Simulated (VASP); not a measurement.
# NaGeBr3 with LDA: from relaxation to properties, part 2 of 5

What structure does NaGeBr3 take at this level, and what are its properties? The cell is invented: it takes the structure of a Materials Project entry for TlGeBr3 (space group 8 there), with some of its atoms replaced by other elements, volume scaled by an estimate. It may not be a known or stable phase. The atoms of the start are displaced at random from the sites of a R3m cell.

VASP 6.6.1, plane waves and PAW; the level of theory is named at each step.

So far, gap on the k-mesh (eV): step 3 (relaxing cell and atoms (LDA)) 1.77.

## Step 4: Second relaxation

Level of this step: LDA; plane waves and PAW (Br, Ge_d, Na_pv); invented cell (VASP).

A relaxation keeps the plane waves of the cell it began with, so it is repeated from the new cell, on a basis made for it.

File INCAR:

```
SYSTEM = NaGeBr3
PREC = Accurate
ENCUT = 410
EDIFF = 1E-06
NELM = 100
ISMEAR = 0
SIGMA = 0.05
LREAL = .FALSE.
ALGO = Normal
GGA = CA
NBANDS = 27
LORBIT = 11
LWAVE = .FALSE.
LCHARG = .FALSE.
KPAR = 2
IBRION = 2
NSW = 60
ISIF = 3
EDIFFG = -0.01
```

File POSCAR:

```
NaGeBr3
1.0
    3.7378004300     -3.9077506500      0.0000000000
    3.7378004300      3.9077506500      0.0000000000
   -0.9182885900      0.0000000000      5.4837516300
Br Ge Na
3 1 1
Direct
    0.4816872710      0.0126779440      0.4229094410
    0.5580296690      0.5580296690      0.9204421460
    0.0126779440      0.4816872710      0.4229094410
    0.5013286400      0.5013286400      0.4693783070
    0.9434004980      0.9434004980      0.2018712170
```

File KPOINTS:

```
Automatic mesh
0
Gamma
5 5 5
0 0 0
```

The projector-augmented-wave data sets are Br, Ge_d and Na_pv (LDA family, release 64).

The cell reached was symmetrised within 0.01 Å before this step, which raises the operations from 1 to 2, which the run then keeps.

Started as:

```
> mpirun -np 2 vasp_std
```

The log of the run:

```text
[... set-up lines as in an earlier step ...]
 entering main loop
       N       E                     dE             d eps       ncg     rms          rms(c)
DAV:   1     0.365674809415E+03    0.36567E+03   -0.17651E+04  2458   0.182E+03
DAV:   2     0.351017831168E+02   -0.33057E+03   -0.32015E+03  2411   0.493E+02
DAV:   3    -0.154634291425E+02   -0.50565E+02   -0.50231E+02  2423   0.148E+02
DAV:   4    -0.177040637589E+02   -0.22406E+01   -0.22345E+01  2678   0.383E+01
DAV:   5    -0.177497915474E+02   -0.45728E-01   -0.45706E-01  2575   0.532E+00    0.623E+00
DAV:   6    -0.174246879598E+02    0.32510E+00   -0.54063E-01  2841   0.477E+00    0.378E+00
DAV:   7    -0.173846046007E+02    0.40083E-01   -0.21251E-01  2876   0.232E+00    0.118E+00
DAV:   8    -0.173835878897E+02    0.10167E-02   -0.26711E-02  2431   0.131E+00    0.149E-01
DAV:   9    -0.173840924002E+02   -0.50451E-03   -0.18070E-03  2433   0.406E-01    0.722E-02
DAV:  10    -0.173847611551E+02   -0.66875E-03   -0.53202E-04  2277   0.146E-01    0.453E-02
DAV:  11    -0.173849006531E+02   -0.13950E-03   -0.11568E-04  2417   0.900E-02    0.113E-02
DAV:  12    -0.173849082250E+02   -0.75719E-05   -0.15629E-05  2455   0.236E-02    0.545E-03
DAV:  13    -0.173849106318E+02   -0.24068E-05   -0.21451E-06  2015   0.845E-03    0.175E-03
DAV:  14    -0.173849106657E+02   -0.33871E-07   -0.21887E-07  1904   0.496E-03
   1 F= -.17384911E+02 E0= -.17384911E+02  d E =-.173849E+02
 curvature:   0.00 expect dE= 0.000E+00 dE for cont linesearch  0.000E+00
 trial: gam= 0.00000 g(F)=  0.444E-05 g(S)=  0.123E-04 ort = 0.000E+00 (trialstep = 0.100E+01)
 search vector abs. value=  0.168E-04
 reached required accuracy - stopping structural energy minimisation
```

Wall time 36 s (2 MPI ranks of Intel Xeon Platinum 8259CL at 2.50GHz (Skylake/Cascade Lake), shared host); peak memory 0.49 GiB.

From OUTCAR (step 4):

```text
  LATTYP: Found a base centered monoclinic cell.
 ALAT       =     7.4756008600
 B/A-ratio  =     1.0454679759
 C/A-ratio  =     0.7437671896
 COS(beta)  =    -0.1651566506

 Subroutine GETGRP returns: Found  2 space group operations
 (whereof  2 operations were pure point group operations)

The static configuration has the point symmetry C_1h.

 Found     39 irreducible k-points:

   k-points           NKPTS =     39   k-points in BZ     NKDIM =     39   number of bands    NBANDS=     27

   dimension x,y,z NGX =    36 NGY =   36 NGZ =   40
   dimension x,y,z NGXF=    72 NGYF=   72 NGZF=   80

   ENCUT  =  410.0 eV  30.13 Ry    5.49 a.u.   8.93  8.93  9.18*2*pi/ulx,y,z

   NELECT =      42.0000    total number of electrons

 E-fermi :   0.9156

 k-point     1 :       0.0000    0.0000    0.0000
  band No.  band energies     occupation
    ...
     17      -1.5850      2.00000
     18      -1.5501      2.00000
     19      -1.4195      2.00000
     20      -1.0445      2.00000
     21      -0.8314      2.00000
     22       3.2848      0.00000
     23       5.3001      0.00000
     24       5.8081      0.00000
     25       5.8914      0.00000
     26       6.4800      0.00000
    ...

 k-point     2 :       0.2000   -0.0000   -0.0000
  band No.  band energies     occupation
    ...
     17      -1.7347      2.00000
     18      -1.5067      2.00000
     19      -1.4274      2.00000
     20      -1.1376      2.00000
     21      -0.8593      2.00000
     22       3.7133      0.00000
     23       5.1164      0.00000
     24       5.4706      0.00000
     25       6.0997      0.00000
     26       6.3570      0.00000
    ...

  Total        0.0230535      0.0250238     -0.0105714      0.0000000      0.0000000      0.0018919
  in kB        0.2305669      0.2502722     -0.1057286      0.0000000      0.0000000      0.0189221
  external PRESSURE =       0.1250368 kB  Pullay stress =       0.0000000 kB

  energy-cutoff  :      410.00
  volume of cell :      160.20
      direct lattice vectors                 reciprocal lattice vectors
     3.737800430 -3.907750650  0.000000000     0.133768512 -0.127950846  0.022400376
     3.737800430  3.907750650  0.000000000     0.133768512  0.127950846  0.022400376
    -0.918288590  0.000000000  5.483751630     0.000000000  0.000000000  0.182356910

 POSITION                                       TOTAL-FORCE (eV/Angst)
 -----------------------------------------------------------------------------------
      1.45949     -1.83277      2.31913        -0.002674     -0.000565      0.000219
      3.32638      0.00000      5.04748         0.004282      0.000000      0.003611
      1.45949      1.83277      2.31913        -0.002674      0.000565      0.000219
      3.31671      0.00000      2.57395         0.002992      0.000000     -0.005539
      6.86711      0.00000      1.10701        -0.001925      0.000000      0.001490
 -----------------------------------------------------------------------------------
    total drift:                               -0.002047     -0.000000     -0.000687

  FREE ENERGIE OF THE ION-ELECTRON SYSTEM (eV)
  ---------------------------------------------------
  free  energy   TOTEN  =       -17.3849106657 eV

  energy  without entropy=      -17.3849106657  energy(sigma->0) =      -17.38491067

 total charge
# of ion       s       p       d       tot
------------------------------------------
    1        1.618   3.232   0.018   4.867
    2        1.617   3.225   0.016   4.859
    3        1.618   3.232   0.018   4.867
    4        1.372   0.714  10.039  12.125
    5        0.039   5.970   0.000   6.009
--------------------------------------------------
tot          6.264  16.372  10.091  32.727

[... 1 part as in an earlier step ...]

[... 7 further parts left out ...]
```

CONTCAR:

```
NaGeBr3
   1.00000000000000
     3.7378004300000001   -3.9077506500000001    0.0000000000000000
     3.7378004300000001    3.9077506500000001    0.0000000000000000
    -0.9182885900000000    0.0000000000000000    5.4837516300000004
  Br              Ge              Na
     3     1     1
Direct
     0.4816872709999984    0.0126779440000035    0.4229094410000016
     0.5580296689999997    0.5580296689999997    0.9204421459999992
     0.0126779440000035    0.4816872709999984    0.4229094410000016
     0.5013286399999970    0.5013286399999970    0.4693783069999995
     0.9434004980000026    0.9434004980000026    0.2018712169999972
```

The run keeps the 2 symmetry operations of its start, so it cannot find a distortion of lower symmetry.

Little changed from the start: no atom moved by 0.005 Å and no cell edge by 0.1 %.

This step gave:

* irreducible k-points: 39
* symmetry operations: 2
* Fermi energy: 0.9156 eV
* pressure: 0.01250 GPa
* valence top at k: 0.4, 0.4, 0.4
* least direct gap at k: -0.4, 0.4, 0.4
* SCF cycles over all ionic steps: 14
* gap on the k-mesh: 1.768 eV

It ends with a largest force of 0.006 eV/Å and a pressure of 0.01 GPa. The volume moved by under 0.01 %: the run met its threshold at the first step.

## Step 5: Density, ELF and potential (LDA)

The relaxed cell gets a fresh self-consistent run, on a basis set for its own volume, to fix the density and to check the remaining stress.

INCAR, as its differences from that of step 4:

```diff
@@ -13,7 +13,5 @@
 LWAVE = .FALSE.
-LCHARG = .FALSE.
-KPAR = 2
-IBRION = 2
-NSW = 60
-ISIF = 3
-EDIFFG = -0.01
+LCHARG = .TRUE.
+ISIF = 2
+LELF = .TRUE.
+LVHAR = .TRUE.
```

POSCAR is that of step 4.

KPOINTS is that of step 4.

Started as:

```
> mpirun -np 2 vasp_std
```

The log of the run:

```text
[banner, memory and clock lines left out]
running    2 mpi-ranks, on    1 nodes
 distrk:  each k-point on    2 cores,    1 groups
 distr:  one band on    1 cores,    2 groups

 POSCAR found type information on POSCAR BrGeNa
 POSCAR found :  3 types and       5 ions
 LDA part: xc-table for (Slater(with rela. corr.)+CA(PZ))
 , standard interpolation
|                                                                             |
|           W    W    AA    RRRRR   N    N  II  N    N   GGGG   !!!           |
|           W    W   A  A   R    R  NN   N  II  NN   N  G    G  !!!           |
|           W    W  A    A  R    R  N N  N  II  N N  N  G       !!!           |
|           W WW W  AAAAAA  RRRRR   N  N N  II  N  N N  G  GGG   !            |
|           WW  WW  A    A  R   R   N   NN  II  N   NN  G    G                |
|           W    W  A    A  R    R  N    N  II  N    N   GGGG   !!!           |
|                                                                             |
|     The number of bands has been changed from the values supplied in        |
|     The orbitals not found in the WAVECAR file will be initialized with     |
|     random numbers, which is usually adequate. For correlated               |
|     calculations, however, you should redo the groundstate calculation.     |
|     I found NBANDS = 27. Now, NBANDS = 28.                                  |
|                                                                             |

 POSCAR, INCAR and KPOINTS ok, starting setup
 FFT: planning ... GRIDC
 FFT: planning ... GRID_SOFT
 FFT: planning ... GRID
 WAVECAR not read
 entering main loop
       N       E                     dE             d eps       ncg     rms          rms(c)
DAV:   1     0.362821177471E+03    0.36282E+03   -0.17603E+04  2620   0.176E+03
DAV:   2     0.336318403115E+02   -0.32919E+03   -0.31851E+03  2540   0.497E+02
DAV:   3    -0.156145844299E+02   -0.49246E+02   -0.48753E+02  2512   0.143E+02
DAV:   4    -0.177066184316E+02   -0.20920E+01   -0.20873E+01  2760   0.365E+01
DAV:   5    -0.177499321844E+02   -0.43314E-01   -0.43305E-01  2664   0.503E+00    0.623E+00
DAV:   6    -0.174244845605E+02    0.32545E+00   -0.52001E-01  2944   0.461E+00    0.378E+00
DAV:   7    -0.173846874742E+02    0.39797E-01   -0.20745E-01  2944   0.223E+00    0.118E+00
DAV:   8    -0.173836129205E+02    0.10746E-02   -0.26432E-02  2560   0.128E+00    0.150E-01
DAV:   9    -0.173840950370E+02   -0.48212E-03   -0.18652E-03  2492   0.403E-01    0.718E-02
DAV:  10    -0.173847617337E+02   -0.66670E-03   -0.52221E-04  2312   0.139E-01    0.460E-02
DAV:  11    -0.173849009259E+02   -0.13919E-03   -0.11151E-04  2504   0.842E-02    0.114E-02
DAV:  12    -0.173849082904E+02   -0.73644E-05   -0.15790E-05  2524   0.230E-02    0.531E-03
DAV:  13    -0.173849106206E+02   -0.23302E-05   -0.20568E-06  2040   0.785E-03    0.182E-03
DAV:  14    -0.173849106663E+02   -0.45670E-07   -0.20361E-07  2024   0.475E-03
   1 F= -.17384911E+02 E0= -.17384911E+02  d E =-.434596E-15
```

Run time: 38 s. Hardware: 2 MPI ranks; peak memory 0.39 GiB.

From OUTCAR (step 5):

```text
   k-points           NKPTS =     39   k-points in BZ     NKDIM =     39   number of bands    NBANDS=     28

   NELECT =      42.0000    total number of electrons

 E-fermi :   0.9162

 k-point     1 :       0.0000    0.0000    0.0000
  band No.  band energies     occupation
    ...
     17      -1.5850      2.00000
     18      -1.5501      2.00000
     19      -1.4195      2.00000
     20      -1.0445      2.00000
     21      -0.8314      2.00000
     22       3.2848      0.00000
     23       5.3001      0.00000
     24       5.8081      0.00000
     25       5.8914      0.00000
     26       6.4799      0.00000
    ...

  Total        0.0235158      0.0254952     -0.0100943      0.0000000      0.0000000      0.0019192
  in kB        0.2351906      0.2549870     -0.1009565      0.0000000      0.0000000      0.0191946
  external PRESSURE =       0.1297404 kB  Pullay stress =       0.0000000 kB

 POSITION                                       TOTAL-FORCE (eV/Angst)
 -----------------------------------------------------------------------------------
      1.45949     -1.83277      2.31913        -0.002663     -0.000567      0.000202
      3.32638      0.00000      5.04748         0.004289      0.000000      0.003586
      1.45949      1.83277      2.31913        -0.002663      0.000567      0.000202
      3.31671      0.00000      2.57395         0.002964      0.000000     -0.005479
      6.86711      0.00000      1.10701        -0.001927      0.000000      0.001488
 -----------------------------------------------------------------------------------
    total drift:                               -0.002048      0.000000     -0.000718

  FREE ENERGIE OF THE ION-ELECTRON SYSTEM (eV)
  ---------------------------------------------------
  free  energy   TOTEN  =       -17.3849106663 eV

  energy  without entropy=      -17.3849106663  energy(sigma->0) =      -17.38491067

[... 12 parts as in an earlier step ...]

[... 4 further parts left out ...]
```

Numbers from this step:

```yaml
scf_cycles: 14
bands: 28
fermi_energy: 0.9162 eV
pressure: 0.01297 GPa
```

Valence electrons inside each PAW sphere by angular momentum. Sphere charges, by row:

```tsv
atom	s (e)	p (e)	d (e)	tot (e)
Br1	1.618	3.232	0.018	4.867
Br2	1.617	3.225	0.016	4.859
Br3	1.618	3.232	0.018	4.867
Ge4	1.372	0.714	10.04	12.12
Na5	0.039	5.97	0	6.009
```

Electrostatic potential energy in the ac plane at fractional y = 0.482, with atoms of Br and Ge within 0.2 Å of it. With pseudopotentials it is smooth inside the atoms' cores, unlike the true potential.

Ten even steps from '_' (-58 eV) to '@' (5 eV), each cell a mean:
```
@@@@@@@@@@@@**..____++%%@@@@@@
@@@@@@@@@@@@**____..++@@@@@@@@
@@@@@@@@@@@@##--::==%%@@@@@@@@
@@@@@@@@@@@@%%####%%@@@@@@@@@@
@@@@@@@@@@@@@@%%%%%%@@@@@@@@@@
%%%%@@@@@@%%##++++##%%@@@@@@@@
--==##@@@@##--....==%%@@@@%%++
____==%%%%++..____--##@@%%++__
____--%%%%++..__..==%%@@%%--__
__..**%%@@##==--==##@@@@%%==__
==**%%@@@@@@%%##%%@@@@@@@@##++
@@@@@@@@@@@@@@@@@@@@@@@@@@@@@@
@@@@@@@@@@@@@@@@@@@@@@@@@@@@@@
@@@@@@@@@@@@@@%%%%%%@@@@@@@@@@
@@@@@@@@@@@@%%++--==##@@@@@@@@
```
Columns run along a (5.4 Å; values clipped at the 3rd and 97th percentile), rows up along c (5.6 Å). Atoms in or near the plane, at fractional coordinates: Br at (0.01, 0.42), Ge at (0.50, 0.47).

ELF in the ac plane at fractional y = 0.482, with atoms of Br and Ge within 0.2 Å of it. It is the smooth field of the valence electrons, not physical close to the nuclei.

Ten even steps from '0' (0.00) to '9' (0.89), each cell a mean:
```
000269998999720
000269998999620
000147999997400
221015788864101
774112455531025
998422344431269
999633433442589
789744343443798
579745434544797
899645656633799
998424565422699
986211232100379
652001234431025
210013688875101
000047999998510
```
Columns run along a (5.4 Å), rows up along c (5.6 Å). Atoms in or near the plane, at fractional coordinates: Br at (0.01, 0.42), Ge at (0.50, 0.47).

Valence density in the ac plane at fractional y = 0.482, with atoms of Br and Ge within 0.2 Å of it. It is the smooth field of the valence electrons, not physical close to the nuclei.

Ten steps, logarithmic in the rise over the least value, from '0' (0 e/Å³) to '9' (15 e/Å³), each cell a mean:
```
111223444443221
111223444443221
111223444432221
222222344332222
222222333322222
333222344322223
444323688532234
344334899632344
044334798533344
444323565322344
443222333222334
332222222222223
222222222222222
211122233332222
111122344443221
```
Columns run along a (5.4 Å), rows up along c (5.6 Å). Atoms in or near the plane, at fractional coordinates: Br at (0.01, 0.42), Ge at (0.50, 0.47).

In this run the pressure is 0.01 GPa, small enough to go on.

(Continued in part 3 of 5.)

[Lines on the potential files, build, host, timing and source positions are cut from VASP's logs without a mark.]

[Logs are printed without paths, hosts, clocks, repeated set-up lines and the standing remarks that a program may print on its own settings, such as how far it seeks lower states.]

[Hosts, paths, dates, database ids (printed as entryN), source tags and the programs' standing remarks are cut or masked in the printed files.]

[A measured line is paired with the nearest computed mode of its activity, which favours agreement.]

[In band tables of VASP the shares of atoms and orbitals are scaled to a sum of 1 inside the atoms' spheres.]
